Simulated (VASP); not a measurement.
# Pa (I4/mmm) in VASP: a series of runs

Runs on Pa. Level: PBE. Tasks: single point, relaxation of cell and atoms.

Everything below comes from runs of VASP 6.6.1. Logs are shortened: lines on timing, memory, paths and dates and some standing lists are left out, and cuts for length are marked.

### 1 The cell of the first run

It takes space group I4/mmm (No. 139, tetragonal). The conventional cell has a = 3.936 Å, b = 3.936 Å, c = 3.200 Å, α = 90.00°, β = 90.00°, γ = 90.00°. Within 4.2 Å of Pa (site symmetry 4/mmm) lie 14 Pa at 3.20 to 3.94 Å.

### 2 Single point, PBE

Contents of INCAR:

```
ALGO = Normal ; EDIFF = 1E-7
ENCUT = 520 ; GGA = PE
ISIF = 2 ; ISMEAR = -1
LASPH = True ; LCHARG = False
LREAL = False ; LWAVE = False
NBANDS = 12 ; NELM = 100
PREC = Accurate ; SIGMA = 0.05
```

Contents of KPOINTS:

```
k-points
0
Gamma
  13 13 13
```

Contents of POSCAR:

```
Pa
1.0
   -1.9679461717      1.9679461717      1.5998606864
    1.9679461717     -1.9679461717      1.5998606864
    1.9679461717      1.9679461717     -1.5998606864
Pa
1
Direct
    0.0000000000      0.0000000000      0.0000000000
```

Potentials or basis: VASP PAW PBE potentials, release 64 (Pa).

On the command line:

```
$ cat potpaw_PBE.64/Pa/POTCAR > POTCAR
$ mpirun -np 1 vasp_std > vasp.out
```

OUTCAR:

```text
EDIFF = 1E-7
   ENCUT = 520
   GGA = PE
   ISIF = 2
   ISMEAR = -1
   LASPH = True
   LREAL = False
   NELM = 100
   PREC = Accurate

 ion  position               nearest neighbor table
   1  0.000  0.000  0.000-

  LATTYP: Found a body centered tetragonal cell.
 ALAT       =     3.9358923434
 C/A-ratio  =     0.8129595765

  Lattice vectors:

 A1 = (  -1.9679461717,   1.9679461717,   1.5998606864)
 A2 = (   1.9679461717,  -1.9679461717,   1.5998606864)
 A3 = (   1.9679461717,   1.9679461717,  -1.5998606864)

Analysis of symmetry for initial positions (statically):
=====================================================================
 Subroutine PRICEL returns:
 Original cell was already a primitive cell.

 Routine SETGRP: Setting up the symmetry group for a
 body centered tetragonal supercell.

 Subroutine GETGRP returns: Found 16 space group operations
 (whereof 16 operations were pure point group operations)
 out of a pool of 16 trial point group operations.

The static configuration has the point symmetry D_4h.

Analysis of symmetry for dynamics (positions and initial velocities):
=====================================================================
 Subroutine PRICEL returns:
 Original cell was already a primitive cell.

 Routine SETGRP: Setting up the symmetry group for a
 body centered tetragonal supercell.

 Subroutine GETGRP returns: Found 16 space group operations
 (whereof 16 operations were pure point group operations)
 out of a pool of 16 trial point group operations.

The dynamic configuration has the point symmetry D_4h.

 Subroutine INISYM returns: Found 16 space group operations
 (whereof 16 operations are pure point group operations),
 and found     1 'primitive' translations

----------------------------------------------------------------------------------------

                                     Primitive cell

  volume of cell :      24.7838

  direct lattice vectors                    reciprocal lattice vectors
    -1.967946172  1.967946172  1.599860686     0.000000000  0.254071990  0.312527212
     1.967946172 -1.967946172  1.599860686     0.254071990  0.000000000  0.312527212
     1.967946172  1.967946172 -1.599860686     0.254071990  0.254071990  0.000000000

  length of vectors
     3.210167984  3.210167984  3.210167984     0.402772683  0.402772683  0.359312054

  position of ions in fractional coordinates (direct lattice)
     0.000000000  0.000000000  0.000000000

  ion indices of the primitive-cell ions
   primitive index   ion index
                 1           1

----------------------------------------------------------------------------------------

 KPOINTS: k-points

Automatic generation of k-mesh.
 Grid dimensions read from file:
 generate k-points for:   13   13   13

 Generating k-lattice:

  Cartesian coordinates                     Fractional coordinates (reciprocal lattice)
     0.000000000  0.019543999  0.024040555     0.076923077  0.000000000  0.000000000
     0.019543999  0.000000000  0.024040555     0.000000000  0.076923077  0.000000000
     0.019543999  0.019543999  0.000000000     0.000000000  0.000000000  0.076923077

  Length of vectors
     0.030982514  0.030982514  0.027639389

  Shift w.r.t. Gamma in fractional coordinates (k-lattice)
     0.000000000  0.000000000  0.000000000

 Subroutine IBZKPT returns following result:
 ===========================================

 Found    196 irreducible k-points:

 Following reciprocal coordinates:
            Coordinates               Weight
  0.000000  0.000000  0.000000      1.000000
  0.076923  0.000000 -0.000000      8.000000
  0.153846 -0.000000  0.000000      8.000000
  0.230769 -0.000000  0.000000      8.000000
  0.307692 -0.000000  0.000000      8.000000
  0.384615 -0.000000  0.000000      8.000000
[... 16 lines left out ...]
  0.384615  0.153846 -0.000000     16.000000
  0.461538  0.153846  0.000000     16.000000
 [... further k-points ...]
   k-points           NKPTS =    196   k-points in BZ     NKDIM =    196   number of bands    NBANDS=     12
   number of dos      NEDOS =    301   number of ions     NIONS =      1
   total plane-waves  NPLWV =  13824
   dimension x,y,z NGX =    24 NGY =   24 NGZ =   24
   dimension x,y,z NGXF=    48 NGYF=   48 NGZF=   48
   ions per type =               1
   NGX,Y,Z   is equivalent  to a cutoff of  12.43, 12.43, 12.43 a.u.
   NGXF,Y,Z  is equivalent  to a cutoff of  24.86, 24.86, 24.86 a.u.
 SYSTEM =  unknown system
   PREC   = accura    normal or accurate (medium, high low for compatibility)
   ISTART =      0    job   : 0-new  1-cont  2-samecut
   ICHARG =      2    charge: 1-file 2-atom 10-const
   ISPIN  =      1    spin polarized calculation?
   LNONCOLLINEAR =      F non collinear calculations
   LSORBIT =      F    spin-orbit coupling
   LASPH  =      T    aspherical Exc in radial PAW
   ENCUT  =  520.0 eV  38.22 Ry    6.18 a.u.   5.97  5.97  5.97*2*pi/ulx,y,z
   NELM   =    100;   NELMIN=  2; NELMDL= -5     # of ELM steps
   EDIFF  = 0.1E-06   stopping-criterion for ELM
   LREAL  =      F    real-space projection
   EDIFFG = 0.1E-05   stopping-criterion for IOM
   NSW    =      0    number of steps for IOM
   IBRION =     -1    ionic relax: 0-MD 1-quasi-New 2-CG
   NFREE  =      0    steps in history (QN), initial steepest desc. (CG)
   ISIF   =      2    stress and relaxation
   ISYM   =      2    0-nonsym 1-usesym 2-fastsym
   POTIM  = 0.5000    time-step for ionic-motion
   TEBEG  =    0.0;   TEEND  =   0.0 temperature during run
   PSTRESS=    0.0 pullay stress
   NELECT =      13.0000    total number of electrons
   NUPDOWN=      -1.0000    fix difference up-down
   EMIN   =  10.00;   EMAX   =-10.00  energy-range for DOS
   EFERMI =   0.00;   METHOD = LEGACY
   ISMEAR =    -1;   SIGMA  =   0.05  broadening in eV -4-tet -1-fermi 0-gaus
   EFERMI_NEDOS =   21; number of points for ismear=-14 and -15
   IALGO  =     38    algorithm
   IMIX   =      4    mixing-type and parameters
     AMIX     =   0.40;   BMIX     =  1.00
     AMIX_MAG =   1.60;   BMIX_MAG =  1.00
  volume/ion in A,a.u.               =      24.78       167.25
  Fermi-wavevector in a.u.,A,eV,Ry     =   1.320281  2.494970 23.716891  1.743142
  Thomas-Fermi vector in A             =   2.450119
   LORBIT       =      0    0 simple, 1 ext, 2 COOP (PROOUT), +10 PAW based schemes
   GGA     = PE    functional components
   LHFCALC =     F    Hartree Fock is set to
   AEXX    =    0.0000 exact exchange contribution
   IVDW    =     0    specifies the selected vdW correction
   LEPSILON=     F    determine dielectric tensor
   LRPA    =     F    only Hartree local field effects (RPA)
 non-spin polarized calculation
  energy-cutoff  :      520.00
  volume of cell :       24.78
 maximum number of plane-waves:       690
   NGX = 11   NGY = 11   NGZ = 11

 number of electron      12.9999999 magnetization

 Free energy of the ion-electron system (eV)
  ---------------------------------------------------
  ext. energy  EPLUGINS =         0.00000000
  ---------------------------------------------------
  free energy    TOTEN  =        -9.40037814 eV

  energy without entropy =       -9.37902510  energy(sigma->0) =       -9.38970162

 E-fermi :  12.8718     XC(G=0): -12.1913

 val. band max:       12.8699435206   @ k =   0.2308   0.2308   0.2308
 cond. band min:      12.8827416299   @ k =  -0.3077   0.3077   0.0000
 fundamental gap:      0.0127981093
 Fermi energy:        12.8718107110

 k-point     1 :       0.0000    0.0000    0.0000
  band No.  band energies     occupation
      1     -29.1442      2.00000
      2      -3.7167      2.00000
      3      -3.7167      2.00000
      4      -3.1823      2.00000
      5       8.2472      2.00000
      6      12.5196      1.99826
      7      12.5196      1.99826
      8      12.6198      1.98715
      9      13.5488      0.00000
     10      14.7537      0.00000
     11      14.7537      0.00000
     12      15.4866      0.00000

 k-point     2 :       0.0769    0.0000   -0.0000
  band No.  band energies     occupation
      1     -29.1119      2.00000
      2      -3.8679      2.00000
      3      -3.7931      2.00000
      4      -3.3923      2.00000
      5       8.6864      2.00000
      6      12.3120      1.99997
      7      12.3918      1.99986
      8      12.8327      1.37201
      9      13.4986      0.00001
     10      14.6887      0.00000
     11      14.7730      0.00000
     12      15.0267      0.00000

 k-point     3 :       0.1538   -0.0000    0.0000
  band No.  band energies     occupation
      1     -29.0213      2.00000
      2      -4.5261      2.00000
      3      -3.9985      2.00000
      4      -3.6416      2.00000
      5       9.6984      2.00000
      6      12.0074      2.00000
      7      12.1841      2.00000
      8      13.1151      0.01530
      9      13.3917      0.00006
     10      14.5528      0.00000
     11      14.6477      0.00000
     12      14.8336      0.00000

 k-point     4 :       0.2308   -0.0000    0.0000
  band No.  band energies     occupation
      1     -28.8904      2.00000
      2      -5.4731      2.00000
      3      -4.2731      2.00000
      4      -3.8132      2.00000
      5      10.2518      2.00000
      6      11.6541      2.00000
      7      12.6656      1.96817
      8      13.2709      0.00068
      9      13.3733      0.00009
     10      14.2565      0.00000
     11      14.6514      0.00000
     12      14.9214      0.00000

 k-point     5 :       0.3077   -0.0000    0.0000
  band No.  band energies     occupation
      1     -28.7473      2.00000
      2      -6.3737      2.00000
      3      -4.5482      2.00000
      4      -3.9645      2.00000
      5       9.9704      2.00000
      6      11.3159      2.00000
      7      13.1424      0.00889
      8      13.5688      0.00000
      9      13.8086      0.00000
     10      14.0607      0.00000
     11      14.7966      0.00000
     12      14.9997      0.00000
[... 228 lines left out ...]
      1     -28.6729      2.00000
      2      -6.6757      2.00000
      3      -4.5785      2.00000
      4      -4.3123      2.00000
      5      10.3335      2.00000
      6      11.5554      2.00000
      7      12.7416      1.86230
      8      13.0462      0.05934
      9      13.8891      0.00000
     10      14.4087      0.00000
     11      14.9090      0.00000
     12      14.9490      0.00000

 k-point    22 :       0.3077    0.1538    0.0000
  band No.  band energies     occupation
      1     -28.5755      2.00000
      2      -7.1128      2.00000
      3      -4.9333      2.00000
      4      -4.3777      2.00000
      5      10.0862      2.00000
      6      11.4704      2.00000
      7      12.8138      1.52253
      8      13.4383      0.00002
      9      13.8824      0.00000
     10      14.6712      0.00000
     11      15.0207      0.00000
     12      15.0444      0.00000

 k-point    23 :       0.3846    0.1538   -0.0000
  band No.  band energies     occupation
      1     -28.5319      2.00000
      2      -7.2690      2.00000
      3      -5.1876      2.00000
      4      -4.3683      2.00000
      5       9.9677      2.00000
      6      11.5046      2.00000
      7      12.8911      0.80960
      8      13.7099      0.00000
      9      13.8640      0.00000
     10      14.7474      0.00000
     11      15.0699      0.00000
     12      15.1393      0.00000

 k-point    24 :       0.4615    0.1538    0.0000
  band No.  band energies     occupation
      1     -28.5534      2.00000
      2      -7.1392      2.00000
      3      -5.2774      2.00000
      4      -4.2815      2.00000
      5      10.0440      2.00000
      6      11.6420      2.00000
      7      13.0404      0.06639
      8      13.7676      0.00000
      9      13.8844      0.00000
     10      14.7020      0.00000
     11      14.9512      0.00000
     12      15.0816      0.00000

 [... further k-points ...]

------------------------ aborting loop because EDIFF is reached ----------------------------------------

  FORCE on cell =-STRESS in cart. coord.  units (eV):
  Direction    XX          YY          ZZ          XY          YZ          ZX
  --------------------------------------------------------------------------------------
  -------------------------------------------------------------------------------------
  Total        0.0530544      0.0530544      0.0534973      0.0000000      0.0000000      0.0000000
  in kB        3.4297568      3.4297568      3.4583882      0.0000000      0.0000000      0.0000000
  external PRESSURE =       3.4393006 kB  Pullay stress =       0.0000000 kB

 VOLUME and BASIS-vectors are now :
 -----------------------------------------------------------------------------
  energy-cutoff  :      520.00
  volume of cell :       24.78
      direct lattice vectors                 reciprocal lattice vectors
    -1.967946172  1.967946172  1.599860686     0.000000000  0.254071990  0.312527212
     1.967946172 -1.967946172  1.599860686     0.254071990  0.000000000  0.312527212
     1.967946172  1.967946172 -1.599860686     0.254071990  0.254071990  0.000000000

 POSITION                                       TOTAL-FORCE (eV/Angst)
 -----------------------------------------------------------------------------------
      0.00000      0.00000      0.00000        -0.000000      0.000000      0.000000
 -----------------------------------------------------------------------------------
    total drift:                                0.000000      0.000000     -0.000000

  FREE ENERGIE OF THE ION-ELECTRON SYSTEM (eV)
  ---------------------------------------------------
  free  energy   TOTEN  =        -9.4003781399 eV

  energy  without entropy=       -9.3790251014  energy(sigma->0) =       -9.38970162
```

Wall time 18 s (1 thread of Intel Xeon 6975P-C (Granite Rapids), shared host); peak memory 0.2 GiB.

What came out:

```
Free energy            : -9.4004 eV
Pressure               : 0.3 GPa
Band gap on the k mesh : zero (an odd number of electrons rules out a gap without spin polarisation)
```

Levels at points of the mesh, in eV from the Fermi level:
| k point | band 3 | band 4 | band 5 | band 6 | band 7 | band 8 | band 9 | band 10 |
| --- | --- | --- | --- | --- | --- | --- | --- | --- |
| (0.00, 0.00, 0.00) | -16.59 | -16.05 | -4.62 | -0.35 | -0.35 | -0.25 | 0.68 | 1.88 |

Caveat: spin-orbit coupling is left out, which moves the levels of the heavy elements.

[end of part 1 of 3]
